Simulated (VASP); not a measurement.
# Lattice of NiS2 (Vaesite) across functionals and dispersion corrections, part 2 of 4

How close do the usual functionals, with and without dispersion, come to the cell of NiS2 (Vaesite)? The start is a cell from a database of measured crystal structures.

VASP 6.6.1, plane waves and PAW; the level of theory is named at each step.

Still holding for the runs below: The k-mesh is coarse for a metal.

So far: Set-up; Relaxation with LDA.

**2. Relaxation with LDA (continued)**

Level of this step: LDA, spin-polarised from a ferromagnetic start; plane waves and PAW (Ni, S) (VASP).

Relaxation path:

| step | energy less that of the first step (eV) | largest force (eV/Å) | pressure (GPa) | volume (Å³) |
| --- | --- | --- | --- | --- |
| 1 | 0.0000 | 0.3697 | -10.71 | 183.96 |
| 2 | -0.5440 | 0.9486 | 7.79 | 158.01 |
| 3 | -0.6991 | 0.7794 | 0.68 | 165.55 |
| 4 | -0.8068 | 0.0400 | 0.51 | 164.00 |
| 5 | -0.8069 | 0.0153 | 0.53 | 163.93 |
| 6 | -0.8073 | 0.0081 | -0.40 | 164.98 |
| 7 | -0.8079 | 0.0023 | -0.01 | 164.54 |

| conventional cell, symmetrised | before | after | change |
| --- | --- | --- | --- |
| a (Å) | 5.687 | 5.480 | -3.7 % |
| b (Å) | 5.687 | 5.480 | -3.7 % |
| c (Å) | 5.687 | 5.480 | -3.7 % |
| volume (Å³/atom) | 15.33 | 13.71 | -10.6 % |

The atoms that moved most (Å, as changes of fractional coordinates times the final cell):

| atom | dx | dy | dz | length |
| --- | --- | --- | --- | --- |
| S8 | 0.029 | -0.029 | 0.029 | 0.051 |
| S7 | -0.029 | 0.029 | 0.029 | 0.051 |
| S6 | 0.029 | 0.029 | -0.029 | 0.051 |
| S5 | -0.029 | -0.029 | -0.029 | 0.051 |
| S12 | -0.029 | 0.029 | -0.029 | 0.051 |
| S11 | 0.029 | -0.029 | -0.029 | 0.051 |
| S10 | -0.029 | -0.029 | 0.029 | 0.051 |
| S9 | 0.029 | 0.029 | 0.029 | 0.051 |

The relaxed structure:

```xyz
12
Lattice="5.4797 0.0000 0.0000 0.0000 5.4797 0.0000 0.0000 0.0000 5.4797" Properties=species:S:1:pos:R:3 pbc="T T T"
Ni    0.0000    0.0000    0.0000
Ni    2.7398    0.0000    2.7398
Ni    2.7398    2.7398    0.0000
Ni    0.0000    2.7398    2.7398
S     2.1380    2.1380    2.1380
S     0.6019    3.3417    4.8778
S     4.8778    0.6019    3.3417
S     3.3417    4.8778    0.6019
S     3.3417    3.3417    3.3417
S     4.8778    2.1380    0.6019
S     0.6019    4.8778    2.1380
S     2.1380    0.6019    4.8778
```

Numbers from this step:

```yaml
electrons: 88
bands: 65
irreducible_k_points: 11
symmetry_operations: 24
free_energy_toten: -68.8215 eV
energy_at_zero_smearing: -68.7799 eV
fermi_energy: 9.042 eV
pressure: -0.009639 GPa
metallic: yes
scf_cycles_over_all_ionic_steps: 87
```

The spin moment in the PAW sphere vanishes on all atoms.

It ends with a largest force of 0.002 eV/Å and a pressure of -0.01 GPa. The volume lies -10.6 % from that of the database's start, which holds the thermal and zero-point expansion of its experiment. LDA is known to overbind. The conventional cell has a = 5.480 Å. The moments are lost on the way, which shrinks a magnet's cell; a magnetic solution may have been missed.

**3. Relaxation with PBEsol**

This step: PBEsol, spin-polarised from a ferromagnetic start; plane waves and PAW (Ni, S) (VASP 6.6.1).

PBEsol restores the gradient expansion of exchange and is tuned for the cells of solids.

INCAR

```
SYSTEM = NiS2
PREC = Accurate
ENCUT = 520
EDIFF = 1E-06
NELM = 100
ISMEAR = -1
SIGMA = 0.05
LREAL = .FALSE.
ALGO = Normal
GGA = PS
NBANDS = 65
ISPIN = 2
MAGMOM = 1 1 1 1 0 0 0 0 0 0 0 0
LASPH = .TRUE.
LMAXMIX = 4
LORBIT = 11
LWAVE = .FALSE.
LCHARG = .FALSE.
KPAR = 8
IBRION = 2
NSW = 60
ISIF = 3
EDIFFG = -0.01
```

POSCAR

```
NiS2
1.0
    5.6873000000      0.0000000000      0.0000000000
    0.0000000000      5.6873000000      0.0000000000
    0.0000000000      0.0000000000      5.6873000000
Ni S
4 8
Direct
    0.0000000000      0.0000000000      0.0000000000
    0.5000000000      0.0000000000      0.5000000000
    0.5000000000      0.5000000000      0.0000000000
    0.0000000000      0.5000000000      0.5000000000
    0.3955000000      0.3955000000      0.3955000000
    0.1045000000      0.6045000000      0.8955000000
    0.8955000000      0.1045000000      0.6045000000
    0.6045000000      0.8955000000      0.1045000000
    0.6045000000      0.6045000000      0.6045000000
    0.8955000000      0.3955000000      0.1045000000
    0.1045000000      0.8955000000      0.3955000000
    0.3955000000      0.1045000000      0.8955000000
```

KPOINTS

```
Automatic mesh
0
Gamma
4 4 4
0 0 0
```

PAW data sets: Ni and S (PBE family, release 64).

Launch:

```
> mpirun -np 8 vasp_std
```

The log of the run:

```text
[banner, memory and clock lines left out]
running    8 mpi-ranks, on    1 nodes
 distrk:  each k-point on    1 cores,    8 groups
 distr:  one band on    1 cores,    1 groups

 POSCAR found type information on POSCAR NiS
 POSCAR found :  2 types and      12 ions
 [... a notice as in an earlier step ...]

 [... a notice as in an earlier step ...]

 LDA part: xc-table for (Slater+PW92), standard interpolation
 POSCAR, INCAR and KPOINTS ok, starting setup
 FFT: planning ... GRIDC
 FFT: planning ... GRID_SOFT
 FFT: planning ... GRID
 WAVECAR not read
 entering main loop
       N       E                     dE             d eps       ncg     rms          rms(c)
DAV:   1     0.774358307855E+03    0.77436E+03   -0.36361E+04  2860   0.143E+03
DAV:   2     0.431657630455E+02   -0.73119E+03   -0.68556E+03  2877   0.361E+02
DAV:   3    -0.618849978608E+02   -0.10505E+03   -0.98695E+02  3393   0.141E+02
DAV:   4    -0.683642605561E+02   -0.64793E+01   -0.63521E+01  3480   0.344E+01
DAV:   5    -0.686189501104E+02   -0.25469E+00   -0.25410E+00  3912   0.696E+00    0.385E+01
DAV:   6    -0.819771623339E+02   -0.13358E+02   -0.91139E+01  3788   0.111E+02    0.492E+01
DAV:   7    -0.633904668432E+02    0.18587E+02   -0.34576E+01  3591   0.948E+01    0.150E+01
DAV:   8    -0.640997409898E+02   -0.70927E+00   -0.10705E+01  4231   0.273E+01    0.927E+00
DAV:   9    -0.635460999353E+02    0.55364E+00   -0.17905E+00  4046   0.140E+01    0.207E+00
DAV:  10    -0.635518631175E+02   -0.57632E-02   -0.10136E-01  3654   0.137E+00    0.106E+00
DAV:  11    -0.635495930023E+02    0.22701E-02   -0.14209E-02  3713   0.767E-01    0.554E-01
DAV:  12    -0.635494406239E+02    0.15238E-03   -0.22540E-03  4084   0.315E-01    0.201E-01
DAV:  13    -0.635495314424E+02   -0.90818E-04   -0.30427E-04  3883   0.102E-01    0.115E-01
DAV:  14    -0.635494487942E+02    0.82648E-04   -0.89058E-05  4289   0.102E-01    0.600E-02
DAV:  15    -0.635494492097E+02   -0.41553E-06   -0.90838E-05  4389   0.700E-02    0.297E-02
DAV:  16    -0.635494556021E+02   -0.63924E-05   -0.13550E-05  3597   0.217E-02    0.259E-02
DAV:  17    -0.635494653048E+02   -0.97027E-05   -0.88206E-06  2925   0.399E-02    0.173E-02
DAV:  18    -0.635494687739E+02   -0.34691E-05   -0.70702E-06  3341   0.232E-02    0.867E-03
DAV:  19    -0.635494694425E+02   -0.66857E-06   -0.11701E-06  1989   0.785E-03
   1 F= -.63549469E+02 E0= -.63508617E+02  d E =-.635495E+02  mag=     1.1023
 curvature:   0.00 expect dE= 0.000E+00 dE for cont linesearch  0.000E+00
 trial: gam= 0.00000 g(F)=  0.377E-01 g(S)=  0.104E+01 ort = 0.000E+00 (trialstep = 0.100E+01)
 search vector abs. value=  0.107E+01
 bond charge predicted
       N       E                     dE             d eps       ncg     rms          rms(c)
DAV:   1    -0.778070546715E+02   -0.14258E+02   -0.14481E+02  3416   0.962E+01    0.379E+01
DAV:   2    -0.983814466189E+02   -0.20574E+02   -0.19452E+02  3692   0.163E+02    0.549E+01
DAV:   3    -0.645422219160E+02    0.33839E+02   -0.59489E+01  3374   0.118E+02    0.101E+01
DAV:   4    -0.641746036397E+02    0.36762E+00   -0.17228E+01  4218   0.334E+01    0.743E+00
DAV:   5    -0.639229339947E+02    0.25167E+00   -0.26195E+00  3988   0.120E+01    0.402E+00
DAV:   6    -0.639205309800E+02    0.24030E-02   -0.66522E-02  4268   0.150E+00    0.250E+00
DAV:   7    -0.639119148238E+02    0.86162E-02   -0.15304E-02  3332   0.626E-01    0.106E+00
DAV:   8    -0.639084556511E+02    0.34592E-02   -0.44702E-03  3608   0.365E-01    0.642E-01
DAV:   9    -0.639068197438E+02    0.16359E-02   -0.21724E-03  4104   0.237E-01    0.363E-01
DAV:  10    -0.639061729162E+02    0.64683E-03   -0.91166E-04  4352   0.318E-01    0.145E-01
DAV:  11    -0.639062544977E+02   -0.81582E-04   -0.63236E-04  4283   0.170E-01    0.115E-01
DAV:  12    -0.639062615992E+02   -0.71015E-05   -0.91931E-05  3758   0.800E-02    0.829E-02
DAV:  13    -0.639063279965E+02   -0.66397E-04   -0.14690E-04  3985   0.108E-01    0.452E-02
DAV:  14    -0.639063729346E+02   -0.44938E-04   -0.91482E-05  3961   0.107E-01    0.636E-02
DAV:  15    -0.639063900807E+02   -0.17146E-04   -0.67677E-05  4130   0.714E-02    0.369E-02
DAV:  16    -0.639063966425E+02   -0.65618E-05   -0.10426E-04  3702   0.129E-01    0.323E-02
DAV:  17    -0.639064000236E+02   -0.33811E-05   -0.25290E-05  3558   0.458E-02    0.230E-02
DAV:  18    -0.639063997588E+02    0.26475E-06   -0.77098E-07  1713   0.542E-03
   2 F= -.63906400E+02 E0= -.63862913E+02  d E =-.356930E+00  mag=    -0.0014
[...]
3 F= -.63966644E+02 E0= -.63921639E+02  d E =-.417174E+00  mag=    -0.0009
[...]
4 F= -.64038155E+02 E0= -.63995167E+02  d E =-.715109E-01  mag=    -0.0001
[...]
5 F= -.64038169E+02 E0= -.63995239E+02  d E =-.715255E-01  mag=    -0.0001
[...]
6 F= -.64038489E+02 E0= -.63995451E+02  d E =-.319683E-03  mag=    -0.0000
 trial-energy change:   -0.000320  1 .order   -0.000383   -0.002482    0.001715
 step:   0.5413(harm=  0.5624)  dis= 0.00008  next Energy=   -64.038864 (dE=-0.694E-03)
 bond charge predicted
       N       E                     dE             d eps       ncg     rms          rms(c)
DAV:   1    -0.640443718787E+02   -0.58830E-02   -0.60372E-02  3422   0.209E+00    0.705E-01
DAV:   2    -0.640517820260E+02   -0.74101E-02   -0.60371E-02  3498   0.346E+00    0.939E-01
DAV:   3    -0.640391179029E+02    0.12664E-01   -0.24740E-02  3488   0.246E+00    0.168E-01
DAV:   4    -0.640389052414E+02    0.21266E-03   -0.22217E-03  3032   0.164E-01    0.767E-02
DAV:   5    -0.640388525323E+02    0.52709E-04   -0.10239E-04  3914   0.117E-01    0.367E-02
DAV:   6    -0.640388547016E+02   -0.21693E-05   -0.44201E-05  3184   0.261E-02    0.222E-02
DAV:   7    -0.640388539821E+02    0.71947E-06   -0.37152E-06  2288   0.302E-02
   7 F= -.64038854E+02 E0= -.63995868E+02  d E =-.684858E-03  mag=    -0.0000
 curvature:  -0.30 expect dE=-0.352E-04 dE for cont linesearch -0.341E-04
 trial: gam=-0.16748 g(F)=  0.138E-05 g(S)=  0.117E-03 ort = 0.564E-03 (trialstep = 0.869E+00)
 search vector abs. value=  0.722E-05
 reached required accuracy - stopping structural energy minimisation
```

It took 4.2 min on 8 MPI ranks of Intel Xeon 6975P-C (Granite Rapids), shared host; peak memory 3.7 GiB; 27 min of CPU time.

From OUTCAR (step 3):

```text
 Found     11 irreducible k-points:

   NELECT =      88.0000    total number of electrons

 E-fermi :   8.8465

 spin component 1
 k-point     1 :       0.0000    0.0000    0.0000
  band No.  band energies     occupation
    ...
     39       6.6717      1.00000
     40       6.7825      1.00000
     41       8.1064      1.00000
     42       8.1064      1.00000
     43       8.1064      1.00000
     44       9.3101      0.00009
     45       9.9342      0.00000
     46       9.9342      0.00000
     47       9.9342      0.00000
     48      10.6248      0.00000
    ...

 k-point     2 :       0.2500    0.0000    0.0000
  band No.  band energies     occupation
    ...
     39       6.7834      1.00000
     40       6.8238      1.00000
     41       8.0627      1.00000
     42       8.1700      1.00000
     43       8.1723      1.00000
     44       9.2499      0.00031
     45       9.4618      0.00000
     46       9.6525      0.00000
     47       9.9263      0.00000
     48      10.3401      0.00000
    ...

 k-point     3 :       0.5000    0.0000    0.0000
  band No.  band energies     occupation
    ...
     40       6.8939      1.00000
     41       8.2762      0.99999
     42       8.2762      0.99999
     43       8.5858      0.99458
     44       8.5858      0.99458
     45       9.0607      0.01358
     46       9.0607      0.01358
     47      10.0571      0.00000
     48      10.0571      0.00000
     49      10.6578      0.00000
    ...

 k-point     4 :       0.2500    0.2500    0.0000
  band No.  band energies     occupation
    ...
     39       6.8020      1.00000
     40       6.8581      1.00000
     41       8.0774      1.00000
     42       8.1353      1.00000
     43       8.3557      0.99995
     44       9.1032      0.00585
     45       9.2319      0.00045
     46       9.3477      0.00004
     47       9.6637      0.00000
     48       9.8361      0.00000
    ...

  Total        0.0985323      0.0985323      0.0985323     -0.0000000      0.0000000     -0.0000000
  in kB        0.9378385      0.9378385      0.9378385     -0.0000000      0.0000000     -0.0000000
  external PRESSURE =       0.9378385 kB  Pullay stress =       0.0000000 kB

  energy-cutoff  :      520.00
  volume of cell :      168.33
      direct lattice vectors                 reciprocal lattice vectors
     5.521457303  0.000000000 -0.000000000     0.181111606 -0.000000000 -0.000000000
     0.000000000  5.521457303  0.000000000    -0.000000000  0.181111606  0.000000000
     0.000000000 -0.000000000  5.521457303     0.000000000 -0.000000000  0.181111606

 POSITION                                       TOTAL-FORCE (eV/Angst)
 -----------------------------------------------------------------------------------
      0.00000      0.00000      0.00000         0.000000      0.000000      0.000000
      2.76073     -0.00000      2.76073         0.000000      0.000000      0.000000
      2.76073      2.76073      0.00000         0.000000      0.000000      0.000000
      0.00000      2.76073      2.76073         0.000000      0.000000      0.000000
      2.15947      2.15947      2.15947        -0.001091     -0.001091     -0.001091
      0.60125      3.36198      4.92020         0.001091      0.001091     -0.001091
      4.92020      0.60125      3.36198        -0.001091      0.001091      0.001091
      3.36198      4.92020      0.60125         0.001091     -0.001091      0.001091
      3.36198      3.36198      3.36198         0.001091      0.001091      0.001091
      4.92020      2.15947      0.60125        -0.001091     -0.001091      0.001091
      0.60125      4.92020      2.15947         0.001091     -0.001091     -0.001091
      2.15947      0.60125      4.92020        -0.001091      0.001091     -0.001091
 -----------------------------------------------------------------------------------
    total drift:                               -0.000000     -0.000000     -0.000000

  FREE ENERGIE OF THE ION-ELECTRON SYSTEM (eV)
  ---------------------------------------------------
  free  energy   TOTEN  =       -64.0388539821 eV

  energy  without entropy=      -63.9528819892  energy(sigma->0) =      -63.99586799

 total charge
# of ion       s       p       d       tot
------------------------------------------
    1        0.425   0.545   8.410   9.379
    2        0.425   0.545   8.410   9.379
    3        0.425   0.545   8.410   9.379
    4        0.425   0.545   8.410   9.379
    5        1.362   2.254   0.000   3.616
    6        1.362   2.254   0.000   3.616
    7        1.362   2.254   0.000   3.616
    8        1.362   2.254   0.000   3.616
    9        1.362   2.254   0.000   3.616
   10        1.362   2.254   0.000   3.616
   11        1.362   2.254   0.000   3.616
   12        1.362   2.254   0.000   3.616
--------------------------------------------------
tot         12.593  20.213  33.639  66.445

[... 10 parts as in an earlier step ...]

[... 6 further parts left out ...]
```

CONTCAR:

```
NiS2
   1.00000000000000
     5.5214573031421779    0.0000000000000000   -0.0000000000000000
     0.0000000000000000    5.5214573031421779    0.0000000000000000
     0.0000000000000000   -0.0000000000000000    5.5214573031421779
  Ni              S
     4     8
Direct
     0.0000000000000000    0.0000000000000000    0.0000000000000000
     0.5000000000000000    0.0000000000000000    0.5000000000000000
     0.5000000000000000    0.5000000000000000    0.0000000000000000
     0.0000000000000000    0.5000000000000000    0.5000000000000000
     0.3911057874458035    0.3911057874458035    0.3911057874458035
     0.1088942125541964    0.6088942125541964    0.8911057874458036
     0.8911057874458036    0.1088942125541964    0.6088942125541964
     0.6088942125541964    0.8911057874458036    0.1088942125541964
     0.6088942125541964    0.6088942125541964    0.6088942125541964
     0.8911057874458036    0.3911057874458035    0.1088942125541964
     0.1088942125541964    0.8911057874458036    0.3911057874458035
     0.3911057874458035    0.1088942125541964    0.8911057874458036
```

The PAW data sets were made with PBE, which is usual practice but a small mismatch for other functionals.

The steps of the relaxation:

| step | energy less that of the first step (eV) | largest force (eV/Å) | pressure (GPa) | volume (Å³) |
| --- | --- | --- | --- | --- |
| 1 | 0.0000 | 0.3127 | -8.07 | 183.96 |
| 2 | -0.3569 | 0.7301 | 4.65 | 164.16 |
| 3 | -0.4172 | 0.6311 | 0.65 | 169.17 |
| 4 | -0.4887 | 0.0224 | 0.42 | 167.83 |
| 5 | -0.4887 | 0.0137 | 0.44 | 167.81 |
| 6 | -0.4890 | 0.0066 | -0.30 | 168.73 |
| 7 | -0.4894 | 0.0019 | 0.09 | 168.33 |

| conventional cell, symmetrised | before | after | change |
| --- | --- | --- | --- |
| a (Å) | 5.687 | 5.521 | -2.9 % |
| b (Å) | 5.687 | 5.521 | -2.9 % |
| c (Å) | 5.687 | 5.521 | -2.9 % |
| volume (Å³/atom) | 15.33 | 14.03 | -8.5 % |

The atoms that moved most (Å, as changes of fractional coordinates times the final cell):

| atom | dx | dy | dz | length |
| --- | --- | --- | --- | --- |
| S5 | -0.024 | -0.024 | -0.024 | 0.042 |
| S12 | -0.024 | 0.024 | -0.024 | 0.042 |
| S11 | 0.024 | -0.024 | -0.024 | 0.042 |
| S10 | -0.024 | -0.024 | 0.024 | 0.042 |
| S6 | 0.024 | 0.024 | -0.024 | 0.042 |
| S8 | 0.024 | -0.024 | 0.024 | 0.042 |
| S7 | -0.024 | 0.024 | 0.024 | 0.042 |
| S9 | 0.024 | 0.024 | 0.024 | 0.042 |

Final coordinates:

```xyz
12
Lattice="5.5215 0.0000 0.0000 0.0000 5.5215 0.0000 0.0000 0.0000 5.5215" Properties=species:S:1:pos:R:3 pbc="T T T"
Ni    0.0000    0.0000    0.0000
Ni    2.7607    0.0000    2.7607
Ni    2.7607    2.7607    0.0000
Ni    0.0000    2.7607    2.7607
S     2.1595    2.1595    2.1595
S     0.6013    3.3620    4.9202
S     4.9202    0.6013    3.3620
S     3.3620    4.9202    0.6013
S     3.3620    3.3620    3.3620
S     4.9202    2.1595    0.6013
S     0.6013    4.9202    2.1595
S     2.1595    0.6013    4.9202
```

Numbers from this step:

```
free energy (TOTEN)             : -64.0389 eV
energy at zero smearing         : -63.9959 eV
Fermi energy                    : 8.847 eV
pressure                        : 0.09378 GPa
SCF cycles over all ionic steps : 78
```

It ends at 14.03 Å³/atom, -8.5 % from the start, with 0.09 GPa left. The conventional cell has a = 5.521 Å. The moments are lost on the way, which shrinks a magnet's cell; a magnetic solution may have been missed.

(Continued in part 3 of 4.)

[Lines on the potential files, build, host, timing and source positions are cut from VASP's logs without a mark.]

[Logs are printed without paths, hosts, clocks, repeated set-up lines and the standing remarks that a program may print on its own settings, such as how far it seeks lower states.]

[Hosts, paths, dates, database ids (printed as entryN), source tags and the programs' standing remarks are cut or masked in the printed files.]

[A measured line is paired with the nearest computed mode of its activity, which favours agreement.]

[In band tables of VASP the shares of atoms and orbitals are scaled to a sum of 1 inside the atoms' spheres.]
